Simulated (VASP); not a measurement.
# Mo18HCS35 (a cell with a defect) in VASP: single point with PBE

Aim: the single point of Mo18HCS35 (a cell with a defect) with PBE.

Everything below comes from runs of VASP 6.6.1. Logs are shortened: lines on timing, memory, paths and dates and some standing lists are left out, and cuts for length are marked.

**1. The cell of the first run**

The cell holds a defect, 55 atoms: a = 9.367 Å, b = 9.367 Å, c = 12.083 Å, α = 90.00°, β = 90.00°, γ = 120.00°.

**2. Single point, PBE**

INCAR

```
PREC = Accurate ; ENCUT = 520
EDIFF = 1E-6 ; ISMEAR = 0
SIGMA = 0.01 ; LREAL = Auto
LASPH = T ; NELM = 120
ALGO = Normal ; ISIF = 2
LWAVE = F ; LCHARG = F
GGA = PE ; NELECT = 468.0
NBANDS = 266 ; GGA_COMPAT = F
```

KPOINTS

```
Automatic mesh
0
Gamma
  1 1 1
  0.25 0.25 0.25
```

POSCAR

```
Mo18HCS35
1.0
    9.3669867973      0.0000000815      0.0000000000
   -4.6834934673      8.1120484815      0.0000000000
    0.0000000000      0.0000000000     12.0827026900
Mo S C H
18 35 1 1
Direct
    0.2233210569      0.1122870824      0.2508659776
    0.1141566918      0.2220228409      0.7496168649
    0.2281890249      0.4484852546      0.2481104293
    0.1141209124      0.5554437885      0.7496712736
    0.2232929508      0.7794049615      0.2510728727
    0.1141942548      0.8887092839      0.7496134652
    0.5561730338      0.1123538873      0.2512528953
    0.4474656809      0.2220462042      0.7496827462
    0.5543310296      0.4483007010      0.2483384833
    0.4475041866      0.5554160246      0.7502893110
    0.5543233777      0.7745713704      0.2481258153
    0.4474652326      0.8887648226      0.7496706105
    0.8905465723      0.1122428839      0.2512946291
    0.7808257560      0.2221085024      0.7496046837
    0.8902922953      0.4465495452      0.2512440335
    0.7808502810      0.5554220220      0.7496937802
    0.8904673774      0.7794633258      0.2508812321
    0.7809086244      0.8887588367      0.7496294763
    0.2250701466      0.1114676922      0.6187661079
    0.1171520826      0.2281314885      0.3808151045
    0.2247937324      0.1111867006      0.8805060102
    0.1124474139      0.2221757607      0.1199637447
    0.2252761308      0.4449476557      0.6190207718
    0.1167725833      0.5560840780      0.3810766935
    0.2244623681      0.4444114236      0.8806346281
    0.1120446861      0.5576030147      0.1199758573
    0.2250390775      0.7779678062      0.6187235062
    0.1126429343      0.8899790446      0.3817478068
    0.2248240408      0.7779450748      0.8805412891
    0.1128527576      0.8899217416      0.1201860192
    0.5581970974      0.1113550055      0.6187916015
    0.4463637885      0.2278907431      0.3811534043
    0.5582613909      0.1113359949      0.8805333280
    0.4454111167      0.2219650716      0.1199259966
    0.5581313845      0.4449080025      0.6191074878
    0.5583993617      0.4444224872      0.8807123262
    0.4461483387      0.5567366105      0.1137632762
    0.5580779186      0.7777192300      0.6190310051
    0.4465208262      0.8857984429      0.3810852575
    0.5584541759      0.7783949736      0.8806364359
    0.4452015484      0.8906803588      0.1200307475
    0.8916598665      0.1113571652      0.6187540539
    0.7793959803      0.2232295882      0.3815507171
    0.8915216343      0.1113685874      0.8804798463
    0.7794615163      0.2233363512      0.1216138872
    0.8916450213      0.4448151901      0.6187831844
    0.7747454477      0.5563250019      0.3811317070
    0.8915184099      0.4445703381      0.8805562970
    0.7807444325      0.5573776885      0.1199578596
    0.8915639714      0.7779391519      0.6187615258
    0.7746002052      0.8855697978      0.3808320530
    0.8916284678      0.7780433002      0.8805057458
    0.7806484341      0.8903785460      0.1199729550
    0.4461366909      0.5564252580      0.3443445190
    0.4457163245      0.5563809073      0.4348152238
```

Potentials or basis: VASP PAW PBE potentials, release 64 (Mo_sv, S, C, H).

Launch:

```console
$ cat potpaw_PBE.64/Mo_sv/POTCAR potpaw_PBE.64/S/POTCAR potpaw_PBE.64/C/POTCAR potpaw_PBE.64/H/POTCAR > POTCAR
$ mpirun -np 1 vasp_std > vasp.out
```

OUTCAR:

```text
PREC = Accurate
   ENCUT = 520
   EDIFF = 1E-6
   ISMEAR = 0
   LREAL = Auto
   LASPH = T
   NELM = 120
   ISIF = 2
   GGA = PE
   NELECT = 468.0

 ion  position               nearest neighbor table
   1  0.223  0.112  0.251-  22 2.39  20 2.39  30 2.40  34 2.40  28 2.40  32 2.40  13 3.12   7 3.12
                            17 3.12   5 3.12   9 3.12   3 3.13
   2  0.114  0.222  0.750-  19 2.39  21 2.39  42 2.40  23 2.40  25 2.40  44 2.40  18 3.12   8 3.12
                             6 3.12  10 3.12  14 3.12   4 3.12
   3  0.228  0.448  0.248-  54 2.12  26 2.40  24 2.40  37 2.40  20 2.40  22 2.40  11 3.05   9 3.06
                             5 3.12   1 3.13  15 3.16  13 3.16
   4  0.114  0.555  0.750-  23 2.39  25 2.39  46 2.40  29 2.40  48 2.40  27 2.40   6 3.12  16 3.12
                            14 3.12  12 3.12  10 3.12   2 3.12
   5  0.223  0.779  0.251-  28 2.39  30 2.39  26 2.40  41 2.40  39 2.40  24 2.40  17 3.12   1 3.12
                             7 3.12  15 3.12   3 3.12  11 3.12
   6  0.114  0.889  0.750-  29 2.39  27 2.39  21 2.40  52 2.40  50 2.40  19 2.40   4 3.12  12 3.12
                             8 3.12  18 3.12  16 3.12   2 3.12
   7  0.556  0.112  0.251-  34 2.39  45 2.39  41 2.40  43 2.40  32 2.41  39 2.42   1 3.12   5 3.12
                            15 3.13  13 3.13  11 3.16   9 3.16
   8  0.447  0.222  0.750-  31 2.39  33 2.39  19 2.40  35 2.40  36 2.40  21 2.40  12 3.12   2 3.12
                             6 3.12  14 3.12  10 3.12  16 3.12
   9  0.554  0.448  0.248-  54 2.10  37 2.39  47 2.40  32 2.40  34 2.40  49 2.40   3 3.06  11 3.06
[... 52 lines left out ...]
  52  0.892  0.778  0.881-  18 2.39  16 2.40   6 2.40
  53  0.781  0.890  0.120-  17 2.39  13 2.40  11 2.40
  54  0.446  0.556  0.344-  55 1.09   9 2.10   3 2.12  11 2.12
  55  0.446  0.556  0.435-  54 1.09

  LATTYP: Found a hexagonal cell.
 ALAT       =     9.3669867973
 C/A-ratio  =     1.2899241721

  Lattice vectors:

 A1 = (   9.3669867973,   0.0000000815,   0.0000000000)
 A2 = (  -4.6834934673,   8.1120484815,   0.0000000000)
 A3 = (   0.0000000000,   0.0000000000,  12.0827026900)

Analysis of symmetry for initial positions (statically):
=====================================================================
 Subroutine PRICEL returns:
 Original cell was already a primitive cell.

 Routine SETGRP: Setting up the symmetry group for a
 hexagonal supercell.

 Subroutine GETGRP returns: Found  1 space group operations
 (whereof  1 operations were pure point group operations)
 out of a pool of 24 trial point group operations.

[... 207 lines left out ...]
   ISIF   =      2    stress and relaxation
   ISYM   =      2    0-nonsym 1-usesym 2-fastsym
   POTIM  = 0.5000    time-step for ionic-motion
   TEBEG  =    0.0;   TEEND  =   0.0 temperature during run
   PSTRESS=    0.0 pullay stress
   NELECT =     468.0000    total number of electrons
   NUPDOWN=      -1.0000    fix difference up-down
   EMIN   =  10.00;   EMAX   =-10.00  energy-range for DOS
   EFERMI =   0.00;   METHOD = LEGACY
   ISMEAR =     0;   SIGMA  =   0.01  broadening in eV -4-tet -1-fermi 0-gaus
   EFERMI_NEDOS =   21; number of points for ismear=-14 and -15
   IALGO  =     38    algorithm
   IMIX   =      4    mixing-type and parameters
     AMIX     =   0.40;   BMIX     =  1.00
     AMIX_MAG =   1.60;   BMIX_MAG =  1.00
  volume/ion in A,a.u.               =      16.69       112.65
  Fermi-wavevector in a.u.,A,eV,Ry     =   1.307752  2.471292 23.268878  1.710214
  Thomas-Fermi vector in A             =   2.438465
   LORBIT       =      0    0 simple, 1 ext, 2 COOP (PROOUT), +10 PAW based schemes
   GGA     = PE    functional components
   LHFCALC =     F    Hartree Fock is set to
   AEXX    =    0.0000 exact exchange contribution
   IVDW    =     0    specifies the selected vdW correction
   LEPSILON=     F    determine dielectric tensor
   LRPA    =     F    only Hartree local field effects (RPA)
 non-spin polarized calculation
 Gauss-broadening in eV      SIGMA  =   0.01
  energy-cutoff  :      520.00
  volume of cell :      918.11
 maximum number of plane-waves:     24710
 NGX is ok and might be reduce to    70
   NGX = 35   NGY = 35   NGZ = 45

 number of electron     468.0000018 magnetization

 Free energy of the ion-electron system (eV)
  ---------------------------------------------------
  ext. energy  EPLUGINS =         0.00000000
  ---------------------------------------------------
  free energy    TOTEN  =      -389.80935691 eV

  energy without entropy =     -389.80935691  energy(sigma->0) =     -389.80935691

 E-fermi :   7.7093     XC(G=0): -11.1062

 val. band max:        7.5445170981   @ k =  -0.2500  -0.2500   0.2500
 cond. band min:       9.0091085681   @ k =  -0.2500   0.5000   0.2500
 fundamental gap:      1.4645914701
 Fermi energy:         7.7093007782

 k-point     1 :       0.2500    0.2500    0.2500
  band No.  band energies     occupation
      1     -53.6786      2.00000
      2     -53.6686      2.00000
      3     -53.6676      2.00000
      4     -53.6479      2.00000
      5     -53.6467      2.00000
      6     -53.6407      2.00000
[... 1483 lines left out ...]
    245       9.6470      0.00000
    246       9.6835      0.00000
 [bands above 246 left out]

------------------------ aborting loop because EDIFF is reached ----------------------------------------

  FORCE on cell =-STRESS in cart. coord.  units (eV):
  Direction    XX          YY          ZZ          XY          YZ          ZX
  --------------------------------------------------------------------------------------
  -------------------------------------------------------------------------------------
  Total       45.2478295     44.4935186     35.3010057     -0.6213672      0.1545240      0.1243959
  in kB       78.9612103     77.6448753     61.6031789     -1.0843373      0.2696572      0.2170812
  external PRESSURE =      72.7364215 kB  Pullay stress =       0.0000000 kB

 VOLUME and BASIS-vectors are now :
 -----------------------------------------------------------------------------
  energy-cutoff  :      520.00
  volume of cell :      918.11
      direct lattice vectors                 reciprocal lattice vectors
     9.366986797  0.000000081  0.000000000     0.106757917  0.061636713  0.000000000
    -4.683493467  8.112048482  0.000000000    -0.000000001  0.123273424  0.000000000
     0.000000000  0.000000000 12.082702690     0.000000000  0.000000000  0.082762940

 POSITION                                       TOTAL-FORCE (eV/Angst)
 -----------------------------------------------------------------------------------
      1.56595      0.91088      3.03114         0.130544     -0.056933      0.008095
      0.02946      1.80106      9.05740        -0.105723      0.062836      0.002889
      0.03697      3.63813      2.99784         0.120072     -0.099275      0.008246
     -1.53245      4.50579      9.05806        -0.102609      0.063642     -0.003068
     -1.55876      6.32257      3.03364         0.104125     -0.061717     -0.016201
     -3.09261      7.20925      9.05736        -0.106567      0.062923      0.001960
[... 47 lines left out ...]
      1.57294      4.51375      4.16061        -0.100171      0.067888     -0.018278
      1.56921      4.51339      5.25374        -0.000498      0.006513      0.022795
 -----------------------------------------------------------------------------------
    total drift:                                0.009492      0.004725      0.005979

  FREE ENERGIE OF THE ION-ELECTRON SYSTEM (eV)
  ---------------------------------------------------
  free  energy   TOTEN  =      -389.8093569114 eV

  energy  without entropy=     -389.8093569114  energy(sigma->0) =     -389.80935691
```

Run time: 63 min. Hardware: 1 thread of Intel Xeon 8259CL, shared host; peak memory 1.5 GiB.

What came out:

* Free energy: -389.8094 eV
* Largest force: 0.170 eV/Å

Forces on the atoms (eV/Å):
```
Mo   0.131 -0.057  0.008
Mo  -0.106  0.063  0.003
Mo   0.120 -0.099  0.008
Mo  -0.103  0.064 -0.003
Mo   0.104 -0.062 -0.016
Mo  -0.107  0.063  0.002
Mo   0.110 -0.075  0.016
Mo  -0.104  0.058  0.003
Mo   0.148 -0.080 -0.025
Mo  -0.108  0.063  0.002
Mo   0.141 -0.066  0.019
Mo  -0.107  0.060 -0.001
Mo   0.095 -0.059 -0.038
Mo  -0.103  0.058  0.000
Mo   0.131 -0.058  0.016
Mo  -0.099  0.066  0.003
Mo   0.111 -0.092  0.003
Mo  -0.108  0.064 -0.001
S    0.042 -0.032  0.012
S   -0.056  0.030  0.010
S    0.049 -0.024 -0.016
S   -0.071  0.014  0.006
S    0.054 -0.035  0.017
S   -0.040  0.038 -0.017
S    0.046 -0.028 -0.015
S   -0.048  0.032  0.016
S    0.044 -0.033  0.022
S   -0.049  0.039 -0.015
S    0.050 -0.023 -0.019
S   -0.061  0.034  0.015
S    0.048 -0.033  0.016
S   -0.047  0.032 -0.034
S    0.054 -0.026 -0.015
S   -0.066  0.036  0.019
S    0.046 -0.034  0.011
S    0.048 -0.024 -0.020
S   -0.052  0.022  0.006
S    0.050 -0.032  0.015
S   -0.047  0.023 -0.016
S    0.048 -0.022 -0.014
S   -0.056  0.026  0.007
S    0.046 -0.033  0.016
S   -0.053  0.033 -0.014
S    0.051 -0.029 -0.012
S   -0.049  0.025  0.014
S    0.048 -0.033  0.017
S   -0.050  0.027 -0.033
S    0.051 -0.028 -0.017
S   -0.067  0.036  0.018
S    0.043 -0.027  0.016
S   -0.052  0.039  0.011
S    0.053 -0.025 -0.013
S   -0.052  0.051  0.005
C   -0.100  0.068 -0.018
H    0.000  0.007  0.023
```

Levels at points of the mesh, in eV from the Fermi level:
```csv
k point,band 230,band 231,band 232,band 233,band 234,band 235,band 236,band 237,band 238,band 239
"(0.25, 0.25, 0.25)",-0.59,-0.54,-0.44,-0.33,-0.16,1.30,1.31,1.46,1.49,1.55
```

Caveat: the cell carries a net charge on a neutralising background, which shifts energy and pressure; the cell is charged against a uniform background, so pressure and absolute levels hang on convention.
